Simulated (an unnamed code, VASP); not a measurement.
# LaBi in two plane-wave programs

Aim: how closely do two programs agree when they are given the same cell, functional and k mesh? The cell is taken from a series of VASP runs on this material, whose earlier steps may have relaxed, scaled or displaced it; both programs get it as it stands.

Method: plane waves, with VASP 6.6.1 beside it; relaxation of cell and atoms at PBEsol, in the unnamed code.

## 1. Set-up

The structure is cubic, space group Fm-3m (No. 225). Conventional cell: a = 6.554 Å, b = 6.554 Å, c = 6.554 Å, α = 90.00°, β = 90.00°, γ = 90.00°. Bi has 6 La at 3.28 Å nearest. Nearest to La lie 6 Bi at 3.28 Å. Farther neighbours are not listed.

Structure file:

```xyz
2
Lattice="0.0000 3.2770 3.2770 3.2770 0.0000 3.2770 3.2770 3.2770 0.0000" Properties=species:S:1:pos:R:3 pbc="T T T"
Bi    0.0000    0.0000    0.0000
La    3.2770    3.2770    3.2770
```

## 2. VASP: relaxation of cell and atoms, PBEsol

The relaxed volume is the usual yardstick between codes: its relative difference is about their pressure difference at one cell divided by the bulk modulus.

Lines of VASP's logs that name or quote its potential files are left out.

Input file INCAR:

```
SYSTEM = LaBi
PREC = Accurate
ENCUT = 450
EDIFF = 1E-06
NELM = 100
ISMEAR = 1
SIGMA = 0.15
LREAL = .FALSE.
ALGO = Normal
GGA = PS
NBANDS = 19
LASPH = .TRUE.
LORBIT = 11
LWAVE = .FALSE.
LCHARG = .FALSE.
KPAR = 4
IBRION = 2
NSW = 50
ISIF = 3
EDIFFG = -0.006
```

Input file POSCAR:

```
LaBi
1.0
    0.0000000000      3.2770292641      3.2770292641
    3.2770292641      0.0000000000      3.2770292641
    3.2770292641      3.2770292641      0.0000000000
Bi La
1 1
Direct
    0.0000000000      0.0000000000      0.0000000000
    0.5000000000      0.5000000000      0.5000000000
```

Input file KPOINTS:

```
Automatic mesh
0
Gamma
10 10 10
0 0 0
```

PAW data sets: Bi_d and La (PBE family, release 64).

Command:

```sh
mpirun -np 4 vasp_std
```

Numbers of over 12 decimals in the logs are rounded to 6 here.

What it wrote:

```text
[banner, memory and clock lines left out]
running    4 mpi-ranks, on    1 nodes
 distrk:  each k-point on    1 cores,    4 groups
 distr:  one band on    1 cores,    1 groups

 POSCAR found type information on POSCAR BiLa
 POSCAR found :  2 types and       2 ions
|                                                                             |
|               ----> ADVICE to this user running VASP <----                  |
|                                                                             |
|     You enforced a specific xc type in the INCAR file but a different       |
|     [... a line on the potential file left out ...]
|     I HOPE YOU KNOW WHAT YOU ARE DOING!                                     |
|                                                                             |

 LDA part: xc-table for (Slater+PW92), standard interpolation
 POSCAR, INCAR and KPOINTS ok, starting setup
 FFT: planning ... GRIDC
 FFT: planning ... GRID_SOFT
 FFT: planning ... GRID
 WAVECAR not read
 entering main loop
       N       E                     dE             d eps       ncg     rms          rms(c)
DAV:   1     0.268737595729E+03    0.26874E+03   -0.10709E+04  1802   0.171E+03
DAV:   2     0.180905380103E+02   -0.25065E+03   -0.24331E+03  2258   0.359E+02
DAV:   3    -0.977179677094E+01   -0.27862E+02   -0.27539E+02  2353   0.162E+02
DAV:   4    -0.117253043314E+02   -0.19535E+01   -0.19500E+01  3374   0.340E+01
DAV:   5    -0.118401007345E+02   -0.11480E+00   -0.11477E+00  2716   0.560E+00    0.285E+00
DAV:   6    -0.118005294653E+02    0.39571E-01   -0.27094E-01  3502   0.323E+00    0.155E+00
DAV:   7    -0.117766374427E+02    0.23892E-01   -0.62845E-02  2932   0.265E+00    0.410E-01
DAV:   8    -0.117776630442E+02   -0.10256E-02   -0.53115E-03  3134   0.532E-01    0.223E-01
DAV:   9    -0.117786115778E+02   -0.94853E-03   -0.31866E-03  2852   0.356E-01    0.573E-02
DAV:  10    -0.117787939578E+02   -0.18238E-03   -0.57783E-04  3270   0.123E-01    0.419E-02
DAV:  11    -0.117788798817E+02   -0.85924E-04   -0.27161E-04  2756   0.739E-02    0.196E-02
DAV:  12    -0.117789047841E+02   -0.24902E-04   -0.18397E-04  3192   0.594E-02    0.528E-03
DAV:  13    -0.117789050863E+02   -0.30219E-06   -0.85584E-06  2900   0.152E-02
   1 F= -.11778905E+02 E0= -.11779018E+02  d E =-.117789E+02
 curvature:   0.00 expect dE= 0.000E+00 dE for cont linesearch  0.000E+00
 trial: gam= 0.00000 g(F)=  0.147E-64 g(S)=  0.169E-05 ort = 0.000E+00 (trialstep = 0.100E+01)
 search vector abs. value=  0.169E-05
 reached required accuracy - stopping structural energy minimisation
```

OUTCAR, selected parts (step 2):

```text
ion  position               nearest neighbor table
   1  0.000  0.000  0.000-   2 3.28   2 3.28   2 3.28   2 3.28   2 3.28   2 3.28
   2  0.500  0.500  0.500-   1 3.28   1 3.28   1 3.28   1 3.28   1 3.28   1 3.28

  LATTYP: Found a face centered cubic cell.
 ALAT       =     6.5540585282

 Subroutine GETGRP returns: Found 48 space group operations
 (whereof 48 operations were pure point group operations)

The static configuration has the point symmetry O_h .

 Found     47 irreducible k-points:

   k-points           NKPTS =     47   k-points in BZ     NKDIM =     47   number of bands    NBANDS=     19

   dimension x,y,z NGX =    32 NGY =   32 NGZ =   32
   dimension x,y,z NGXF=    64 NGYF=   64 NGZF=   64

   ENCUT  =  450.0 eV  33.07 Ry    5.75 a.u.   8.02  8.02  8.02*2*pi/ulx,y,z

   NELECT =      26.0000    total number of electrons

 k-points in reciprocal lattice and weights: Automatic mesh
   0.00000000  0.00000000  0.00000000       0.001
   0.10000000  0.00000000  0.00000000       0.008
   0.20000000  0.00000000  0.00000000       0.008
   0.30000000  0.00000000  0.00000000       0.008
   0.40000000  0.00000000  0.00000000       0.008
   0.50000000  0.00000000  0.00000000       0.004
   0.10000000  0.10000000  0.00000000       0.006
   0.20000000  0.10000000  0.00000000       0.024
   0.30000000  0.10000000  0.00000000       0.024
[...]
-0.30000000  0.40000000  0.20000000       0.024
  -0.30000000  0.50000000  0.20000000       0.012

 average (electrostatic) potential at core
       1-102.6198       2 -97.2119

 E-fermi :   6.8791

 k-point     1 :       0.0000    0.0000    0.0000
  band No.  band energies     occupation
    ...
      6     -14.7209      2.00000
      7      -9.4478      2.00000
      8      -9.4478      2.00000
      9      -9.4478      2.00000
     10      -3.6579      2.00000
     11       7.1307     -0.03913
     12       7.1307     -0.03913
     13       7.1307     -0.03913
     14       8.0591     -0.00000
     15       8.0591     -0.00000
    ...

 k-point     2 :       0.1000    0.0000    0.0000
  band No.  band energies     occupation
    ...
      9      -9.4441      2.00000
     10      -3.5626      2.00000
     11       6.4545      2.00047
     12       6.7727      1.92621
     13       6.7727      1.92621
     14       8.0963     -0.00000
     15       8.1781     -0.00000
     16       8.1781     -0.00000
     17       8.8173     -0.00000
     18       8.9529     -0.00000
    ...

 k-point     3 :       0.2000    0.0000    0.0000
  band No.  band energies     occupation
    ...
      9      -9.4345      2.00000
     10      -3.3082      2.00000
     11       5.3641      2.00000
     12       6.1600      2.00000
     13       6.1600      2.00000
     14       8.1180     -0.00000
     15       8.4255     -0.00000
     16       8.4255     -0.00000
     17       8.9593     -0.00000
     18       9.0001     -0.00000
    ...

  Total        0.0048367      0.0048367      0.0048367     -0.0000000     -0.0000000      0.0000000
  in kB        0.1101006      0.1101006      0.1101006     -0.0000000     -0.0000000      0.0000000
  external PRESSURE =       0.1101006 kB  Pullay stress =       0.0000000 kB

  energy-cutoff  :      450.00
  volume of cell :       70.38
      direct lattice vectors                 reciprocal lattice vectors
     0.000000000  3.277029264  3.277029264    -0.152577215  0.152577215  0.152577215
     3.277029264  0.000000000  3.277029264     0.152577215 -0.152577215  0.152577215
     3.277029264  3.277029264  0.000000000     0.152577215  0.152577215 -0.152577215

 POSITION                                       TOTAL-FORCE (eV/Angst)
 -----------------------------------------------------------------------------------
      0.00000      0.00000      0.00000         0.000000      0.000000      0.000000
      3.27703      3.27703      3.27703         0.000000      0.000000     -0.000000
 -----------------------------------------------------------------------------------
    total drift:                                0.000000     -0.000000     -0.000000

  FREE ENERGIE OF THE ION-ELECTRON SYSTEM (eV)
  ---------------------------------------------------
  free  energy   TOTEN  =       -11.7789050863 eV

  energy  without entropy=      -11.7792424148  energy(sigma->0) =      -11.77901753

 reached required accuracy - stopping structural energy minimisation

 total charge
# of ion       s       p       d       f       tot
--------------------------------------------------
    1        1.433   1.728   9.880   0.000  13.041
    2        2.029   5.629   0.703   0.121   8.482
--------------------------------------------------
tot          3.462   7.357  10.584   0.121  21.523

[... 3 further parts left out ...]
```

CONTCAR:

```
LaBi
   1.00000000000000
     0.0000000000000000    3.2770292640999998    3.2770292640999998
     3.2770292640999998    0.0000000000000000    3.2770292640999998
     3.2770292640999998    3.2770292640999998    0.0000000000000000
  Bi              La
     1     1
Direct
     0.0000000000000000    0.0000000000000000    0.0000000000000000
     0.5000000000000000    0.5000000000000000    0.5000000000000000
```

## 3. The unnamed code: relaxation of cell and atoms, PBEsol

The unnamed code runs on its default PAW (the set named soft_2) files.

The same cell, functional, mesh and smearing now go to the unnamed code, which takes its cutoff from its data sets.

Input file input.yaml:

```yaml
crystal:
  lattice:
    - [0.0, 3.2770292641, 3.2770292641]
    - [3.2770292641, 0.0, 3.2770292641]
    - [3.2770292641, 3.2770292641, 0.0]
  atoms:
    - { symbol: Bi, position: [0.0, 0.0, 0.0] }
    - { symbol: La, position: [0.5, 0.5, 0.5] }
hamiltonian:
  xc: pbesol
  pseudopotentials: { kind: paw }
kpoints:
  mp_grid: { grid: [10, 10, 10] }
scf:
  occupations: { method: methfessel_paxton, width: 0.15 }
relax:
  f_tol: 0.01
  max_steps: 60
  cell: { stress_tol: 0.05 }
output:
  forces: true
  stress: true
```

Command:

```sh
dft run input.yaml --threads 4 --pin off --max-ram 9216MiB --backend cpu --events-out ev --progress --plain --runs-dir out
```

What it wrote:

```text
Engine: dft, aarch64-unknown-linux-gnu
Pseudopotentials: kind: paw
Pseudopotential: Bi, paw, valence charge 15, recommended cutoff 420 eV (normal), Bi.paw
Pseudopotential: La, paw, valence charge 11, recommended cutoff 420 eV (normal), La.paw
Functional definition: PBEsol
  exchange = pbesol_x
  correlation = pbesol_c
Crystal: 2 atoms, lattice volume = 70.384 Å³
Basis set: ecut = 420 eV, 1363 PW (Γ), exchange–correlation on 64×64×64 points (8 copies of the dense FFT grid, shifted against one another)
Bands: 17, of which v1, the nominal top of the filled ones, is band 13 counted from 1 (12 counted from 0)
Symmetry: 48 space group operations
Space group: Fm-3m (ITA 225), of the structure as read, at distance tolerance 4.1e-5 Å
k-points: 47 of 1000
Non-local potential: Bi, projectors of the file, l = 0: 2, l = 1: 2, l = 2: 2, l = 3: 2
Non-local potential: La, projectors of the file, l = 0: 3, l = 1: 2, l = 2: 2, l = 3: 3
PAW form: soft (Blöchl's): semilocal exchange-correlation on the pseudo side does not see the compensation charge
PAW frozen core: Bi, regenerated for the run's functional, and the local potential with it (the file was generated under x = pbe(κ = 0.804, μ = 0.219515), c = pbe(β = 0.066725))
PAW frozen core: La, regenerated for the run's functional, and the local potential with it (the file was generated under x = pbe(κ = 0.804, μ = 0.219515), c = pbe(β = 0.066725))
PAW one-centre angular grid: Bi, 590 points (default); XC on 64 Gauss nodes
PAW one-centre angular grid: La, 590 points (default); XC on 64 Gauss nodes
Initial density: superposition of atomic densities (neutral atoms: chi_scale 0, normalization atom), corrected by the library's trained network
Initial wavefunctions: pseudopotential atomic-orbital guess
Functional: x = pbesol(κ = 0.804, μ = 0.123457), c = pbesol(β = 0.046)
SCF iter   1: F=—  HF=-18405.402949 eV  |F-HF|=—  |Δ(HF+E_count)|=         —  Δρ=1.81e-3  dr2=3.89e-3  ethr=1.77e-3  ⟨swp⟩=3.9  Hψ=3317  notcnv=0
preconditioner: auto → Kerker (q_TF=auto, 2.311 Å⁻¹)  [metal: Δε(μ)=0.111 eV  Ē_g=16.051 eV  σ=0.150 eV  W_gap=0.49  n_scr=14 (ndim 8)  ℏωp=21.7 eV  f_vac=0.000  D(μ)=0.22/eV (n_scr^D=0)]
SCF iter   2: F=—  HF=-18405.402639 eV  |F-HF|=—  |Δ(HF+E_count)|=   3.10e-4  S|Δr|=    0.00e0  Δρ=1.09e-3  dr2=1.38e-3  ethr=1.49e-5  ⟨swp⟩=2.1  Hψ=1770  notcnv=0
SCF iter   3: F=—  HF=-18405.402382 eV  |F-HF|=—  |Δ(HF+E_count)|=   2.57e-4  S|Δr|=    0.00e0  Δρ=3.24e-4  dr2=1.30e-4  ethr=5.29e-6  ⟨swp⟩=3.0  Hψ=1422  notcnv=0
SCF iter   4: F=—  HF=-18405.402356 eV  |F-HF|=—  |Δ(HF+E_count)|=   2.55e-5  S|Δr|=    0.00e0  Δρ=1.12e-4  dr2=1.51e-5  ethr=4.99e-7  ⟨swp⟩=2.9  Hψ=1415  notcnv=0
SCF iter   5: F=—  HF=-18405.402332 eV  |F-HF|=—  |Δ(HF+E_count)|=   2.47e-5  S|Δr|=    0.00e0  Δρ=3.62e-5  dr2=1.08e-6  ethr=5.80e-8  ⟨swp⟩=2.6  Hψ=1247  notcnv=0
SCF iter   6: F=-18405.402332 eV  HF=-18405.402332 eV  |F-HF|=2.33e-8  |Δ(HF+E_count)|=   4.98e-7  S|Δr|=    0.00e0  Δρ=8.44e-6  dr2=5.39e-8  ethr=3.85e-10  ⟨swp⟩=3.7  Hψ=3807  notcnv=0
SCF 1 converged in 6 iterations: F = -18405.402332 eV  dr2 = 5.39e-8
  greatest PAW one-centre occupation: 0.986 electrons in one spin orbital (limit 2), on the Bi atom at site 0 (counted from 0), in its partial waves of l = 2
relax step   1: F+E_penalty+E_count = -18405.40233220 eV  Δ(F+E_penalty+E_count) = +0.000e0 eV  max|allowed force component| = 4.470e-30 eV/Å  Δτ_max = 0.0000 Å  P = +0.076 GPa  Ω = 70.384 Å³  (6 SCF iters, dr2 threshold 1.00e-7 eV, accepted)
[...]
relax step   2: F+E_penalty+E_count = -18405.40233495 eV  Δ(F+E_penalty+E_count) = -2.751e-6 eV  max|allowed force component| = 5.627e-29 eV/Å  Δτ_max = 0.0000 Å  P = -0.045 GPa  Ω = 70.545 Å³  energy of the carried Pulay correction = -1.249e-5 eV  (5 SCF iters, dr2 threshold 1.44e-8 eV, accepted)
[...]
relax step   3: F+E_penalty+E_count = -18405.40235210 eV  Δ(F+E_penalty+E_count) = -1.715e-5 eV  max|allowed force component| = 5.575e-29 eV/Å  Δτ_max = 0.0000 Å  P = -0.046 GPa  Ω = 70.545 Å³  stress off target by 4.56e-2 GPa  SCF on the basis re-selected at this cell (its energy is not comparable with the rows above)  (5 SCF iters)
basis re-selected at this cell: Δ(F+E_penalty+E_count) = -1.715e-5 eV, ΔP = -0.000 GPa vs the last step (what re-selecting the basis moved, of the pressure what is left beyond the Pulay correction that the steps carried, after the strain that the cell walked since its last selection, with what the two solves' SCF thresholds leave and, on support functions, any second-order correction that the steps lacked; it is no m [...]
SCF converged after 5 iterations
Stability not checked: this state was not tested for a lower state beside it, because cold or Methfessel-Paxton smearing, or corrected tetrahedra, fill the levels in a way that the test cannot read (fill_not_monotonic; see scf.lower_state_search)
Free energy (F): -18405.402352 eV
Harris-Foulkes:  -18405.402352 eV  (|F-HF|=1.09e-11)
Internal energy: -18405.402773 eV  (E = F + TS)
E sigma→0 (E₀):  -18405.402457 eV
Entropy (-TS):   0.000421 eV (0.211 meV/atom)
Fermi energy:    10.188134 eV
Step filling:    the computed levels leave a gap of 0.0000 eV = 0.0 smearing widths at the electron count; against every level under it full and every level over it empty, smearing changes F+E_penalty+E_count by -0.177 meV and its σ→0 estimate by -0.282 meV
--- Per-component energies (eV) ---
  E_band       = -144.177661
  E_kinetic    = 496.288631
  E_local      = -1937.509015  (includes V_loc(G=0)·N_el)
  E_nonlocal   = 656.786644
  E_hartree    = 642.179703
  E_xc         = -288.004149
  E_vxc        = -290.843428  (∫ρ·V_xc dr)
  E_paw        = -15839.331254  (= ΣΔE_a)
  E_vpaw       = -353.259478  (= ΣTr[D̂ρ^β])
  E_aug_tail   = -0.000475  (compensation charges beyond the density's cutoff)
  E_ewald      = -2136.072120
  E_core_change = 0.259262  (= ΣΔE_core)
  E_smearing   = 0.000421  (= −TS)
  E_closure    = 0.000000  (closes the sum)
  Σ components = -18405.402352   (vs F -18405.402352, Δ=0.00e0)
--- Forces (eV/Å), atoms counted from 1 ---
  atom   1  Bi    -0.00000000    -0.00000000     0.00000000
  atom   2  La     0.00000000    -0.00000000    -0.00000000
  max |Σ_I F_I| component: 9.05e-29 eV/Å
--- Stress (GPa, compression-positive) ---
       -0.045568      -0.000000      -0.000000
       -0.000000      -0.045568      -0.000000
       -0.000000      -0.000000      -0.045568
  P = ⅓ Tr σ = -0.0456 GPa (-0.456 kbar)
--- Relaxed structure (2 steps of the walk, 2 accepted, 1 SCFs on fresh bases) ---
  F+E_penalty+E_count = -18405.40235210 eV   max|allowed force component| = 5.575e-29 eV/Å   (the final SCF, on the basis selected at the relaxed cell)
  cell:  # Å, volume = 70.5454 Å³
    - [0, 3.279540, 3.279540]
    - [3.279540, 0, 3.279540]
    - [3.279540, 3.279540, 0]
  atoms:
    - { symbol: Bi, position: [0, 0, 0] }
    - { symbol: La, position: [0.500000, 0.500000, 0.500000] }
```

The job ended after 2.5 s (4 threads of Arm Neoverse V2, shared host; peak memory 0.4 GiB).

## 4. Comparison

Known differences besides the potentials themselves: both relaxations stop at a tolerance, which leaves soft axes loose, and VASP keeps its plane-wave basis; the cutoff is 420 eV in the unnamed code and 450 eV in VASP; the unnamed code makes its cores anew for this functional, VASP keeps those of its PBE data sets; the unnamed code adds a Pulay correction to the stress that steers its cell, VASP none. Total energies have different zeros and are not compared.

Both answers:

```
                                         quantity  unnamed  VASP  difference
                                      volume (Å³)   70.55  70.38     +0.23 %
edge a after relaxation, in the typed setting (Å)   4.638  4.634     +0.08 %
```

The walks stopped with -0.05 GPa left in the unnamed code and 0.01 GPa in VASP; each walk ends within a tolerance, so the volume difference is uncertain by about these residues over the bulk modulus, most in soft cells.

## 5. Summary of results

```yaml
difference_in_volume_relaxation_of_cell_and_atoms_pbesol: 0.23 %
```

**Reading.** The difference in volume is 0.23 % (relaxation of cell and atoms, PBEsol), within the 1.2 % picked in this series as the mark of a large difference, as far as the stopping tolerances let one tell. 1 further run of this series is not shown here. How closely two codes agree says nothing of how well the functional describes the real material.

[Lines on the potential files, build, host, timing and source positions are cut from VASP's logs without a mark.]

[Logs are printed without paths, hosts, clocks, repeated set-up lines and the standing remarks that a program may print on its own settings, such as how far it seeks lower states.]

[Hosts, paths, dates, database ids (printed as entryN), source tags and the programs' standing remarks are cut or masked in the printed files.]
